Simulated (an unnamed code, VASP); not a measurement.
## CuI (Marshite): VASP beside the unnamed code

Aim: how closely do two programs agree when they are given the same cell, functional and k mesh? The cell is taken from a series of runs on this material, whose earlier steps may have relaxed, scaled, displaced or heated it; both programs get it as it stands.

Method: plane waves, with VASP 6.6.1 beside it; PBE, in the unnamed code.

### 1. Set-up

Symmetry: F-43m, No. 216, cubic system. Conventional cell: a = 6.139 Å, b = 6.139 Å, c = 6.139 Å, α = 90.00°, β = 90.00°, γ = 90.00°. Nearest to Cu lie 4 I at 2.66 Å. I has 4 Cu at 2.66 Å nearest. Farther neighbours and most contacts between anions are not listed.

### 2. The unnamed code: zone-centre phonons, PBE

The unnamed code runs on its default PAW (the set named soft_2) files.

Second derivatives magnify differences that forces hide, and they need a tight electronic threshold.

input.yaml reads:

```yaml
crystal:
  lattice:
    - [0.0, 3.0695635695, 3.0695635695]
    - [3.0695635695, 0.0, 3.0695635695]
    - [3.0695635695, 3.0695635695, 0.0]
  atoms:
    - { symbol: Cu, position: [0.25, 0.25, 0.25] }
    - { symbol: I, position: [0.0, 0.0, 0.0] }
kpoints:
  mp_grid: { grid: [8, 8, 8] }
hamiltonian:
  xc: pbe
scf:
  occupations: { method: fixed }
output:
  eigenvalues: true
phonons:
  method: dfpt
  dielectric: true
  rigid_motions: translations
  qmesh: [4, 4, 4]
  temperatures: { t_max: 1000, t_step: 50 }
  qpath:
    path:
      - [[0.0, 0.0, 0.0], [-0.5, -0.5, 0.0], [-0.375, -0.375, 0.25]]
      - [[-0.375, 0.0, 0.375], [0.0, 0.0, 0.0], [0.0, 0.0, 0.5], [-0.5, -0.25, 0.25], [-0.5, -0.5, 0.0]]
    npoints: 10
```

Run with:

```
dft run input.yaml --threads 4 --pin off --max-ram 8192MiB --backend cpu --events-out ev --progress --plain --runs-dir out
```

Numbers of over 12 decimals in the logs are rounded to 6 here.

The log of the run:

```text
Warning: phonons: the dynamical matrix that this run interpolates holds no multipole term above the dipole-dipole one, and a site of this crystal is no centre of inversion, so its interpolated transverse optical and acoustic branches and sound speeds can stay off near Gamma, and the density of states and the thermodynamics with them. What a run solves at a wave vector of phonons.qpoints, Gamma apart, where the deck admits one, is free of this, and under fd what a larger phonons.supercell samples
Engine: dft, aarch64-unknown-linux-gnu
Pseudopotentials: kind: paw
Pseudopotential: Cu, paw, valence charge 19, recommended cutoff 420 eV (normal), Cu.paw
Pseudopotential: I, paw, valence charge 17, recommended cutoff 420 eV (normal), I.paw
Functional definition: PBE
  parameter kappa = 0.804
  parameter beta = 0.066725
  exchange = pbe_x(kappa = kappa, mu = beta*pi^2/3)
  correlation = pbe_c(beta = beta)
Crystal: 2 atoms, lattice volume = 57.844 Å³
Basis set: ecut = 420 eV, 1139 PW (Γ), exchange–correlation on 60×60×60 points (8 copies of the dense FFT grid, shifted against one another)
Bands: 22, of which v1, the nominal top of the filled ones, is band 18 counted from 1 (17 counted from 0)
Symmetry: 24 space group operations
k-points: 95 of 512 (irreducible under 4 space group operations, time reversal used)
Non-local potential: Cu, projectors of the file, l = 0: 3, l = 1: 2, l = 2: 3, l = 3: 1
Non-local potential: I, projectors of the file, l = 0: 2, l = 1: 2, l = 2: 2, l = 3: 2
PAW form: soft (Blöchl's): semilocal exchange-correlation on the pseudo side does not see the compensation charge
PAW one-centre angular grid: Cu, 590 points (default); XC on 64 Gauss nodes
PAW one-centre angular grid: I, 590 points (default); XC on 64 Gauss nodes
Initial density: superposition of atomic densities (neutral atoms: chi_scale 0, normalization atom), corrected by the library's trained network
Initial wavefunctions: pseudopotential atomic-orbital guess
Functional: x = pbe(κ = 0.804, μ = 0.219515), c = pbe(β = 0.066725)
SCF iter   1: F=—  HF=-14138.360644 eV  |F-HF|=—  |Δ(HF+E_count)|=         —  Δρ=1.31e-3  dr2=8.59e-4  ethr=1.77e-3  ⟨swp⟩=5.0  Hψ=8513  notcnv=0  defer=180
preconditioner: auto → none  [insulator: Δε(μ)=1.040 eV  Ē_g=8.792 eV  n_scr=14 (ndim 8)  ℏωp=20.7 eV  f_vac=0.187  ε∞_Penn≈6.6]
SCF iter   2: F=—  HF=-14138.360884 eV  |F-HF|=—  |Δ(HF+E_count)|=   2.40e-4  Δρ=2.25e-3  dr2=1.83e-3  ethr=2.38e-6  ⟨swp⟩=3.0  Hψ=5050  notcnv=0  defer=184
SCF iter   3: F=—  HF=-14138.360485 eV  |F-HF|=—  |Δ(HF+E_count)|=   4.00e-4  Δρ=2.26e-4  dr2=2.53e-5  ethr=2.38e-6  ⟨swp⟩=2.1  Hψ=3754  notcnv=0  defer=184
SCF iter   4: F=—  HF=-14138.360524 eV  |F-HF|=—  |Δ(HF+E_count)|=   3.89e-5  Δρ=6.56e-5  dr2=1.56e-6  ethr=7.03e-8  ⟨swp⟩=2.0  Hψ=3130  notcnv=0  defer=182
SCF iter   5: F=—  HF=-14138.360531 eV  |F-HF|=—  |Δ(HF+E_count)|=   7.35e-6  Δρ=2.07e-5  dr2=2.39e-7  ethr=4.32e-9  ⟨swp⟩=2.0  Hψ=2945  notcnv=0  defer=163
SCF iter   6: F=—  HF=-14138.360532 eV  |F-HF|=—  |Δ(HF+E_count)|=   6.34e-7  Δρ=4.34e-6  dr2=7.61e-9  ethr=6.63e-10  ⟨swp⟩=2.0  Hψ=2945  notcnv=0  defer=170
SCF iter   7: F=—  HF=-14138.360532 eV  |F-HF|=—  |Δ(HF+E_count)|=   1.53e-8  Δρ=1.09e-6  dr2=4.24e-10  ethr=2.11e-11  ⟨swp⟩=2.0  Hψ=2908  notcnv=0  defer=168
SCF iter   8: F=-14138.360532 eV  HF=-14138.360532 eV  |F-HF|=4.73e-11  |Δ(HF+E_count)|=  7.86e-10  Δρ=3.87e-7  dr2=4.71e-11  ethr=1.00e-12  ⟨swp⟩=10.7  Hψ=13707  notcnv=0
SCF 1 converged in 8 iterations: F = -14138.360532 eV  dr2 = 4.71e-11
  greatest PAW one-centre occupation: 1.000 electrons in one spin orbital (limit 2), on the Cu atom at site 0 (counted from 0), in its partial waves of l = 0
DFPT response loops at Γ: preconditioner auto → none (the input reference at scf.mixing.eps_inf says where Resta's filter doesn't serve); β = 0.50; Broyden in place of MSR1
── the response to a field inside a basis, on 8×8×8 k-points: an SCF that follows is theirs, and a resumed run solves both again ──
Bands: 19, of which v1, the nominal top of the filled ones, is band 18 counted from 1 (17 counted from 0)
k-points: 60 of 512 (irreducible under 6 space group operations, time reversal used)
Initial density: handed on by an earlier stage of this run
Initial wavefunctions: pseudopotential atomic-orbital guess (no wavefunctions were taken with the density)
Eigensolver: Dense (60 Hₖ)
SCF iter   1: F=—  HF=-14138.359974 eV  |F-HF|=—  |Δ(HF+E_count)|=         —  Δρ=1.57e-4  dr2=3.09e-6  ethr=1.00e-1
preconditioner: auto → none  [insulator: Δε(μ)=1.305 eV  Ē_g=6.698 eV  n_scr=14 (ndim 8)  ℏωp=20.7 eV  f_vac=0.187  ε∞_Penn≈10.6]
SCF iter   2: F=—  HF=-14138.359979 eV  |F-HF|=—  |Δ(HF+E_count)|=   4.68e-6  Δρ=2.66e-4  dr2=2.35e-5  ethr=8.58e-9
SCF iter   3: F=—  HF=-14138.359986 eV  |F-HF|=—  |Δ(HF+E_count)|=   7.69e-6  Δρ=2.96e-4  dr2=3.32e-5  ethr=8.58e-9
SCF iter   4: F=-14138.359978 eV  HF=-14138.359978 eV  |F-HF|=1.59e-8  |Δ(HF+E_count)|=   8.85e-6  Δρ=1.74e-5  dr2=6.31e-8  ethr=8.58e-9
SCF 1 converged in 4 iterations: F = -14138.359978 eV  dr2 = 6.31e-8
DFPT response loops at Γ: mixed as the last ones told, above
[...]
Harris-Foulkes:  -14138.360532 eV  (|F-HF|=4.73e-11)
Internal energy: -14138.360532 eV  (E = F + TS)
E sigma→0 (E₀):  -14138.360532 eV
Fermi energy:    7.624283 eV
--- Per-component energies (eV) ---
  E_band       = -882.103896
  E_kinetic    = 488.868479
  E_local      = -7711.285631  (includes V_loc(G=0)·N_el)
  E_nonlocal   = 314.318606
  E_hartree    = 3580.186605
  E_xc         = -214.819308
  E_vxc        = -240.461757  (∫ρ·V_xc dr)
  E_paw        = -6493.010590  (= ΣΔE_a)
  E_vpaw       = -893.916389  (= ΣTr[D̂ρ^β])
  E_aug_tail   = 0.000202  (compensation charges beyond the density's cutoff)
  E_ewald      = -4102.618894
  E_smearing   = -0.000000  (= −TS)
  E_closure    = 0.000000  (closes the sum)
  Σ components = -14138.360532   (vs F -14138.360532, Δ=0.00e0)
--- Band table (eV; the first three rows and the last of 95) ---
  k-point 0: bands = [... 14 lower, 5.9232, 7.6243, 7.6243, 7.6243, 8.6516, 12.5374, 12.5374, 12.5374]
  k-point 1: bands = [... 14 lower, 5.9176, 7.0471, 7.5189, 7.5189, 9.3339, 12.4203, 12.7443, 12.7443]
  k-point 2: bands = [... 14 lower, 5.9152, 6.4532, 7.2852, 7.2852, 9.8115, 13.0173, 13.0692, 13.0692]
  k-point 94: bands = [... 14 lower, 5.8871, 6.0007, 6.1545, 6.4775, 11.9708, 12.2825, 13.5946, 14.0267]
--- Phonons (Γ-DFPT): 2 representative perturbations + reference, on 95 of 512 k-points (Σ response iterations 6) ---
  k mesh reduced under 4 symmetry operations, with k and −k counted as one. Each operation leaves every solved perturbation unchanged. A smaller set is not considered because the run solves the response to a homogeneous field
  ASR residual: 2.313e-4 → 0.000e0 eV/Å²; symmetrization residual: 1.662e-5 eV/Å²
  ASR residual per site (eV/Å²): 2.31e-4 3.26e-6
  Γ frequencies (cm⁻¹): 0.00 0.00 0.00 111.14 111.14 111.14
  ε∞ (high-frequency dielectric tensor):
        6.315551     0.000000     0.000000
        0.000000     6.315551     0.000000
        0.000000     0.000000     6.315551
  ε⁰ (static dielectric tensor: ions relaxed, cell fixed):
        8.492810     0.000000     0.000000
        0.000000     8.492810    -0.000000
        0.000000    -0.000000     8.492810
  ε⁰ − ε∞ (ionic part):
        2.177259    -0.000000    -0.000000
       -0.000000     2.177259    -0.000000
       -0.000000    -0.000000     2.177259
  softest optical mode at Γ: 111.14 cm⁻¹; the repairs (sum rule, projections) moved no ω² at Γ by more than (1.19 cm⁻¹)²
  Born effective charges Z* (e; rows j = field, columns β = displacement):
    site 0:
         1.15703   -0.00000   -0.00000
        -0.00000    1.15703    0.00000
        -0.00000    0.00000    1.15703
    site 1:
        -1.15703    0.00000    0.00000
         0.00000   -1.15703   -0.00000
         0.00000   -0.00000   -1.15703
  Z* charge neutrality: 2.264e-4 e pre-enforcement
  solved inside a basis spanned on kpoints, on 8×8×8 k-points, its susceptibility summed on 12×12×12: ε∞ is read to err by 1.8e-2, Z* by 2.0e-2 e (field_mesh: kpoints solves on kpoints); Z* is corrected for what the basis lacks
  optical modes at Γ without the LO–TO term, one row a degenerate level:
      ω (cm⁻¹)  modes    IR ((D/Å)²/amu)
        111.14      3             2.1882
  optical modes at Γ + LO–TO along q̂ = [1.0000, 0.0000, 0.0000]:
      ω (cm⁻¹)  modes    IR ((D/Å)²/amu)
        111.14      2             1.4588
        128.88      1             0.7294
  optical modes at Γ + LO–TO along q̂ = [0.0000, 1.0000, 0.0000]:
      ω (cm⁻¹)  modes    IR ((D/Å)²/amu)
        111.14      2             1.4588
        128.88      1             0.7294
  optical modes at Γ + LO–TO along q̂ = [0.0000, 0.0000, 1.0000]:
      ω (cm⁻¹)  modes    IR ((D/Å)²/amu)
        111.14      2             1.4588
        128.88      1             0.7294
--- Phonons (arbitrary-q DFPT): 8 irreducible q on the 4×4×4 mesh ---
  q = [0.0000, 0.0000, 0.0000] (star 1, of the zone-centre solve; hermiticity 1.73e-5, symmetrization 9.27e-13): -0.00 0.00 0.00 111.14 111.14 111.14
  q = [0.0000, 0.0000, 0.2500] (star 8, 2 solved perturbations on 288 of 512 k-point pairs; hermiticity 1.60e-6, symmetrization 8.38e-12): 29.52 29.52 70.67 113.30 113.30 128.21
  q = [0.0000, 0.0000, -0.5000] (star 4, 2 solved perturbations on 150 of 512 k-point pairs; hermiticity 2.53e-6, symmetrization 8.26e-12): 38.07 38.07 100.01 115.45 115.45 124.87
  q = [0.0000, 0.2500, 0.2500] (star 6, 4 solved perturbations in 528 linear systems a pass and spin channel, the states on 164 of 512 k-point pairs; hermiticity 8.21e-6, symmetrization 1.78e-12): 41.48 41.48 71.21 115.59 115.59 128.39
  q = [0.0000, 0.2500, -0.5000] (star 24, 4 solved perturbations in 1600 linear systems a pass and spin channel, the states on 512 of 512 k-point pairs; hermiticity 3.25e-6, symmetrization 2.45e-12): 46.51 55.81 96.23 117.89 117.97 125.80
  q = [0.0000, 0.2500, -0.2500] (star 12, 4 solved perturbations in 904 linear systems a pass and spin channel, the states on 288 of 512 k-point pairs; hermiticity 2.80e-6, symmetrization 8.02e-12): 40.44 56.03 88.89 115.37 117.53 127.36
  q = [0.0000, -0.5000, -0.5000] (star 3, 4 solved perturbations in 308 linear systems a pass and spin channel, the states on 95 of 512 k-point pairs; hermiticity 4.11e-6, symmetrization 1.15e-12): 50.18 50.18 111.00 116.54 120.72 120.72
  q = [0.2500, -0.5000, -0.2500] (star 6, 4 solved perturbations in 502 linear systems a pass and spin channel, the states on 164 of 512 k-point pairs; hermiticity 4.74e-6, symmetrization 5.46e-12): 56.95 57.44 106.53 108.68 121.52 126.76
  sum rule: each row above includes the acoustic sum rule's correction from the zone centre's row sums; it moved no ω² by more than (0.99 cm⁻¹)²
  mesh force constants: q→R imaginary residual 1.23e-18; ASR residual 2.313e-4 → 0.000e0 eV/Å²; symmetrization residual 1.776e-15 eV/Å²
  interpolated dispersion: 63 rows × 6 modes
  density of states and harmonic sums: on the 20×20×20 q-mesh, interpolated from the force constants of a 4×4×4 supercell (with the dipole–dipole term)
  largest difference from the sums on the solved wave vectors: F 1.38e-2 eV, S 1.78e-5 and C_V 4.01e-6 eV/K
  zero-point energy: 0.033578 eV/cell   skipped modes (ω ≤ 0): 3   left out of the sums: 6.25e-5 of the cell's modes: C_V's classical limit lies that fraction below 3 k_B per atom; for a crystal, a wire or a layer, F and S can be off by more, and a phonons.interpolated_qmesh denser along its periods is the remedy for the sampling
[key lines of the parts left out:]
SCF converged after 8 iterations
Free energy (F): -14138.360532 eV
```

Elapsed: 3.2 min, on 4 threads of Arm Neoverse V1, shared host; peak memory 1.7 GiB.

Reading the cycles: dr2 is the Hartree energy of the density residual (eV), the measure of convergence; HF is the Harris–Foulkes estimate of the energy, which meets the free energy F at convergence.

[end of part 1 of 2]

[Lines on the potential files, build, host, timing and source positions are cut from VASP's logs without a mark.]

[Logs are printed without paths, hosts, clocks, repeated set-up lines and the standing remarks that a program may print on its own settings, such as how far it seeks lower states.]

[Hosts, paths, dates, database ids (printed as entryN), source tags and the programs' standing remarks are cut or masked in the printed files.]

[VASP runs that did not converge can be left out without a line of their own.]
